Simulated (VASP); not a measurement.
# Ba2NF in VASP: a series of runs

Ba2NF is run at these levels: r2SCAN+D3(BJ); tasks: single point.

Program: VASP 6.6.1. These are calculated values, not measurements. Logs are shortened: lines on timing, memory, paths and dates and some standing lists are left out, and cuts for length are marked.

**1. The cell of the first run**

Symmetry: R3m, No. 160, trigonal system. The conventional cell has a = 4.022 Å, b = 4.022 Å, c = 20.025 Å, α = 90.00°, β = 90.00°, γ = 120.00°. Within 3.7 Å of Ba (site symmetry 3m) lie 3 N at 2.77 Å and 3 F at 2.95 Å. Within 3.6 Å of Ba (site symmetry 3m) lie 3 N at 2.72 Å and 3 F at 3.01 Å. N (site symmetry 3m) has 6 Ba at 2.72 to 2.77 Å within 3.6 Å. F (site symmetry 3m) has 6 Ba at 2.95 to 3.01 Å within 3.9 Å.

**2. Single point, r2SCAN+D3(BJ)**

POSCAR

```
Ba2NF
1.0
    2.0108220000      1.1609490000      6.6751030000
   -2.0108220000      1.1609490000      6.6751030000
    0.0000000000     -2.3218980000      6.6751030000
Ba N F
2 1 1
Direct
    0.7576400000      0.7576400000      0.7576400000
    0.2373663193      0.2373663193      0.2373663193
    0.5000000000      0.5000000000      0.5000000000
    0.0000000000      0.0000000000      0.0000000000
```

INCAR.step1

```
PREC = Accurate ; ENCUT = 520
ISMEAR = 0 ; SIGMA = 0.01
LREAL = F ; LASPH = T
NELM = 80 ; NBANDS = 24
GGA = PE ; ALGO = Normal
EDIFF = 1E-4 ; LWAVE = T
LCHARG = F
```

INCAR.step2

```
PREC = Accurate ; ENCUT = 520
EDIFF = 1E-7 ; ISMEAR = 0
SIGMA = 0.01 ; LREAL = F
LASPH = T ; NELM = 80
ALGO = Normal ; ISIF = 2
LWAVE = F ; LCHARG = F
METAGGA = R2SCAN ; LMIXTAU = T
IVDW = 12 ; VDW_S6 = 1.0
VDW_S8 = 0.78981345 ; VDW_A1 = 0.49484001
VDW_A2 = 5.73083694 ; NBANDS = 24
ISTART = 1
```

KPOINTS

```
regular mesh
0
Gamma
  6 6 6
```

Potentials or basis: VASP PAW PBE potentials, release 64 (Ba_sv, N, F).

The run is started by

```sh
$ cat potpaw_PBE.64/Ba_sv/POTCAR potpaw_PBE.64/N/POTCAR potpaw_PBE.64/F/POTCAR > POTCAR
$ cp INCAR.step1 INCAR
$ mpirun -np 1 vasp_std > vasp.out
$ cp INCAR.step2 INCAR
$ mpirun -np 1 vasp_std > vasp.out
```

OUTCAR:

```text
PREC = Accurate
   ENCUT = 520
   EDIFF = 1E-7
   ISMEAR = 0
   LREAL = F
   LASPH = T
   NELM = 80
   ISIF = 2
   METAGGA = R2SCAN
   IVDW = 12
   ISTART = 1
 IVDW          = 12

 ion  position               nearest neighbor table
   1  0.758  0.758  0.758-   3 2.77   3 2.77   3 2.77   4 2.95   4 2.95   4 2.95   2 3.74   2 3.74
                             2 3.74   2 4.41   2 4.41   2 4.41
   2  0.237  0.237  0.237-   3 2.72   3 2.72   3 2.72   4 3.01   4 3.01   4 3.01   1 3.74   1 3.74
                             1 3.74   1 4.41   1 4.41   1 4.41
   3  0.500  0.500  0.500-   2 2.72   2 2.72   2 2.72   1 2.77   1 2.77   1 2.77
   4  0.000  0.000  0.000-   1 2.95   1 2.95   1 2.95   2 3.01   2 3.01   2 3.01

  LATTYP: Found a trigonal (rhomboedric) cell.
 ALAT       =     7.0674045984
 COS(alpha) =     0.8380960134

  Lattice vectors:

 A1 = (   2.0108220000,   1.1609490000,   6.6751030000)
 A2 = (  -2.0108220000,   1.1609490000,   6.6751030000)
 A3 = (   0.0000000000,  -2.3218980000,   6.6751030000)

Analysis of symmetry for initial positions (statically):
=====================================================================
 Subroutine PRICEL returns:
 Original cell was already a primitive cell.

 Routine SETGRP: Setting up the symmetry group for a
 trigonal (rhombohedral) supercell.

 Subroutine GETGRP returns: Found  6 space group operations
 (whereof  6 operations were pure point group operations)
 out of a pool of 12 trial point group operations.

The static configuration has the point symmetry C_3v.

Analysis of symmetry for dynamics (positions and initial velocities):
=====================================================================
 Subroutine PRICEL returns:
 Original cell was already a primitive cell.

 Routine SETGRP: Setting up the symmetry group for a
 trigonal (rhombohedral) supercell.

 Subroutine GETGRP returns: Found  6 space group operations
 (whereof  6 operations were pure point group operations)
 out of a pool of 12 trial point group operations.

The dynamic configuration has the point symmetry C_3v.

 Subroutine INISYM returns: Found  6 space group operations
 (whereof  6 operations are pure point group operations),
 and found     1 'primitive' translations

----------------------------------------------------------------------------------------

                                     Primitive cell

  volume of cell :      93.4966

  direct lattice vectors                    reciprocal lattice vectors
     2.010822000  1.160949000  6.675103000     0.248654530  0.143560713  0.049936807
    -2.010822000  1.160949000  6.675103000    -0.248654530  0.143560713  0.049936807
     0.000000000 -2.321898000  6.675103000     0.000000000 -0.287121427  0.049936807

  length of vectors
     7.067404598  7.067404598  7.067404784     0.291431705  0.291431705  0.291431636

  position of ions in fractional coordinates (direct lattice)
     0.757640000  0.757640000  0.757640000
     0.237366319  0.237366319  0.237366319
     0.500000000  0.500000000  0.500000000
     0.000000000  0.000000000  0.000000000

  ion indices of the primitive-cell ions
   primitive index   ion index
                 1           1
                 2           2
                 3           3
                 4           4

----------------------------------------------------------------------------------------

 KPOINTS: regular mesh

Automatic generation of k-mesh.
 Grid dimensions read from file:
 generate k-points for:    6    6    6

 Generating k-lattice:

  Cartesian coordinates                     Fractional coordinates (reciprocal lattice)
     0.041442422  0.023926786  0.008322801     0.166666667 -0.000000000 -0.000000000
    -0.041442422  0.023926786  0.008322801    -0.000000000  0.166666667 -0.000000000
     0.000000000 -0.047853571  0.008322801    -0.000000000 -0.000000000  0.166666667

  Length of vectors
     0.048571951  0.048571951  0.048571939

  Shift w.r.t. Gamma in fractional coordinates (k-lattice)
     0.000000000  0.000000000  0.000000000

 Subroutine IBZKPT returns following result:
 ===========================================

 Found     32 irreducible k-points:

 Following reciprocal coordinates:
            Coordinates               Weight
  0.000000  0.000000  0.000000      1.000000
  0.166667  0.000000 -0.000000      6.000000
  0.333333  0.000000 -0.000000      6.000000
  0.500000 -0.000000  0.000000      3.000000
  0.166667  0.166667 -0.000000      6.000000
  0.333333  0.166667  0.000000     12.000000
[... 16 lines left out ...]
  0.500000  0.500000  0.166667      6.000000
 -0.333333  0.500000  0.166667     12.000000
 [... further k-points ...]
   k-points           NKPTS =     32   k-points in BZ     NKDIM =     32   number of bands    NBANDS=     24
   number of dos      NEDOS =    301   number of ions     NIONS =      4
   total plane-waves  NPLWV = 157464
   dimension x,y,z NGX =    54 NGY =   54 NGZ =   54
   dimension x,y,z NGXF=   108 NGYF=  108 NGZF=  108
   ions per type =               2   1   1
   NGX,Y,Z   is equivalent  to a cutoff of  12.70, 12.70, 12.70 a.u.
   NGXF,Y,Z  is equivalent  to a cutoff of  25.40, 25.40, 25.40 a.u.
 SYSTEM =  unknown system
   PREC   = accura    normal or accurate (medium, high low for compatibility)
   ISTART =      1    job   : 0-new  1-cont  2-samecut
   ICHARG =      0    charge: 1-file 2-atom 10-const
   ISPIN  =      1    spin polarized calculation?
   LNONCOLLINEAR =      F non collinear calculations
   LSORBIT =      F    spin-orbit coupling
   LASPH  =      T    aspherical Exc in radial PAW
   ENCUT  =  520.0 eV  38.22 Ry    6.18 a.u.  13.14 13.14 13.14*2*pi/ulx,y,z
   NELM   =     80;   NELMIN=  2; NELMDL=  0     # of ELM steps
   EDIFF  = 0.1E-06   stopping-criterion for ELM
   LREAL  =      F    real-space projection
   EDIFFG = 0.1E-05   stopping-criterion for IOM
   NSW    =      0    number of steps for IOM
   IBRION =     -1    ionic relax: 0-MD 1-quasi-New 2-CG
   NFREE  =      0    steps in history (QN), initial steepest desc. (CG)
   ISIF   =      2    stress and relaxation
   ISYM   =      2    0-nonsym 1-usesym 2-fastsym
   POTIM  = 0.5000    time-step for ionic-motion
   TEBEG  =    0.0;   TEEND  =   0.0 temperature during run
   PSTRESS=    0.0 pullay stress
   NELECT =      32.0000    total number of electrons
   NUPDOWN=      -1.0000    fix difference up-down
   EMIN   =  10.00;   EMAX   =-10.00  energy-range for DOS
   EFERMI =   0.00;   METHOD = LEGACY
   ISMEAR =     0;   SIGMA  =   0.01  broadening in eV -4-tet -1-fermi 0-gaus
   EFERMI_NEDOS =   21; number of points for ismear=-14 and -15
   IALGO  =     38    algorithm
   IMIX   =      4    mixing-type and parameters
     AMIX     =   0.40;   BMIX     =  1.00
     AMIX_MAG =   1.60;   BMIX_MAG =  1.00
  volume/ion in A,a.u.               =      23.37       157.74
  Fermi-wavevector in a.u.,A,eV,Ry     =   1.145142  2.164005 17.842015  1.311351
  Thomas-Fermi vector in A             =   2.281832
   LORBIT       =      0    0 simple, 1 ext, 2 COOP (PROOUT), +10 PAW based schemes
   METAGGA = R2SCAN    functional components
   LHFCALC =     F    Hartree Fock is set to
   AEXX    =    0.0000 exact exchange contribution
   IVDW    =    12    specifies the selected vdW correction
   LEPSILON=     F    determine dielectric tensor
   LRPA    =     F    only Hartree local field effects (RPA)
 non-spin polarized calculation
 Gauss-broadening in eV      SIGMA  =   0.01
  energy-cutoff  :      520.00
  volume of cell :       93.50
 maximum number of plane-waves:      2540
 NGX is ok and might be reduce to    54
   NGX = 27   NGY = 27   NGZ = 27

 number of electron      31.9999997 magnetization

 Free energy of the ion-electron system (eV)
  ---------------------------------------------------
  ext. energy  EPLUGINS =         0.00000000
  ---------------------------------------------------
  free energy    TOTEN  =       -72.75969181 eV

  energy without entropy =      -72.75969181  energy(sigma->0) =      -72.75969181

 E-fermi :   2.5737     XC(G=0):  -9.6685

 val. band max:        2.4950176017   @ k =   0.5000   0.5000   0.0000
 cond. band min:       3.7330752644   @ k =   0.5000   0.5000   0.0000
 fundamental gap:      1.2380576628
 Fermi energy:         2.5736944001

 k-point     1 :       0.0000    0.0000    0.0000
  band No.  band energies     occupation
      1     -25.4433      2.00000
      2     -25.1288      2.00000
      3     -22.3366      2.00000
      4     -11.5456      2.00000
      5      -9.7777      2.00000
      6      -9.7777      2.00000
[... 16 lines left out ...]
     23       8.4990      0.00000
     24       8.9112      0.00000

 k-point     2 :       0.1667    0.0000   -0.0000
  band No.  band energies     occupation
      1     -25.3974      2.00000
      2     -25.1102      2.00000
      3     -22.3444      2.00000
      4     -11.5250      2.00000
      5     -10.1220      2.00000
      6      -9.8555      2.00000
[... 16 lines left out ...]
     23       8.5622      0.00000
     24       9.3723      0.00000

 k-point     3 :       0.3333    0.0000   -0.0000
  band No.  band energies     occupation
      1     -25.3017      2.00000
      2     -25.0735      2.00000
      3     -22.3621      2.00000
      4     -11.5779      2.00000
      5     -10.5967      2.00000
      6     -10.1085      2.00000
[... 16 lines left out ...]
     23       9.4485      0.00000
     24       9.4556      0.00000
[... 514 lines left out ...]
 k-point    23 :       0.5000    0.5000    0.1667
  band No.  band energies     occupation
      1     -25.2920      2.00000
      2     -25.0840      2.00000
      3     -22.3616      2.00000
      4     -11.6010      2.00000
      5     -10.6129      2.00000
      6     -10.0600      2.00000
[... 16 lines left out ...]
     23       9.4472      0.00000
     24       9.6733      0.00000

 k-point    24 :      -0.3333    0.5000    0.1667
  band No.  band energies     occupation
      1     -25.2512      2.00000
      2     -25.0558      2.00000
      3     -22.3724      2.00000
      4     -11.6544      2.00000
      5     -10.6967      2.00000
      6     -10.3033      2.00000
[... 16 lines left out ...]
     23       9.7100      0.00000
     24      10.0626      0.00000

 [... further k-points ...]

------------------------ aborting loop because EDIFF is reached ----------------------------------------

 Edisp (eV)   -0.39845

 E8    (eV) :    -0.1697

  FORCE on cell =-STRESS in cart. coord.  units (eV):
  Direction    XX          YY          ZZ          XY          YZ          ZX
  --------------------------------------------------------------------------------------
  -------------------------------------------------------------------------------------
  Total      -0.04206    -0.04206     0.58374     0.00000    -0.00000     0.00000
  in kB      -0.72081    -0.72081    10.00310     0.00000    -0.00000     0.00000
  external pressure =        2.85 kB  Pullay stress =        0.00 kB

 VOLUME and BASIS-vectors are now :
 -----------------------------------------------------------------------------
  energy-cutoff  :      520.00
  volume of cell :       93.50
      direct lattice vectors                 reciprocal lattice vectors
     2.010822000  1.160949000  6.675103000     0.248654530  0.143560713  0.049936807
    -2.010822000  1.160949000  6.675103000    -0.248654530  0.143560713  0.049936807
     0.000000000 -2.321898000  6.675103000     0.000000000 -0.287121427  0.049936807

 POSITION                                       TOTAL-FORCE (eV/Angst)
 -----------------------------------------------------------------------------------
      0.00000      0.00000     15.17198         0.000000     -0.000000     -0.500442
      0.00000      0.00000      4.75333         0.000000      0.000000      0.744237
      0.00000      0.00000     10.01265         0.000000     -0.000000     -0.274270
      0.00000      0.00000      0.00000         0.000000     -0.000000      0.030475
 -----------------------------------------------------------------------------------
    total drift:                                0.000000     -0.000003     -0.000243

  FREE ENERGIE OF THE ION-ELECTRON SYSTEM (eV)
  ---------------------------------------------------
  free  energy   TOTEN  =       -73.1581370890 eV

  energy  without entropy=      -73.1581370890  energy(sigma->0) =      -73.15813709
```

Run time: 14 min. Hardware: 1 thread of Intel Xeon Platinum 8488C (Sapphire Rapids), shared host; peak memory 0.48 GiB.

What came out:

- Free energy: -73.1581 eV
- Pressure: 0.3 GPa
- Largest force: 0.744 eV/Å
- Band gap on the k mesh: 1.24 eV, direct
- Dispersion energy per atom: -0.100 eV

Forces in eV/Å, atoms in the order of the input:
```
Ba   0.000  0.000 -0.500
Ba   0.000  0.000  0.744
N    0.000  0.000 -0.274
F    0.000  0.000  0.030
```

Levels at points of the mesh, in eV from the valence-band top:
```
           k point  band 13  band 14  band 15  band 16  band 17  band 18  band 19  band 20
(0.00, 0.00, 0.00)    -5.31    -1.20    -0.59    -0.59     2.10     3.78     3.79     3.79
(0.50, 0.00, 0.00)    -5.28    -0.80    -0.29    -0.04     2.14     3.50     4.40     5.05
(0.50, 0.50, 0.00)    -5.33    -0.78    -0.26     0.00     1.24     4.02     4.42     5.96
(0.50, 0.50, 0.50)    -5.30    -1.34    -0.66    -0.66     3.07     3.25     4.30     4.30
```

Caveat: three body term missing; the PAW data sets were made with another functional, which shifts forces and pressure a little; spin-orbit coupling is left out, which moves the levels of the heavy elements. r2SCAN opens gaps a little over a GGA but as a rule still falls short of measured ones.

(Continued in part 2 of 2.)
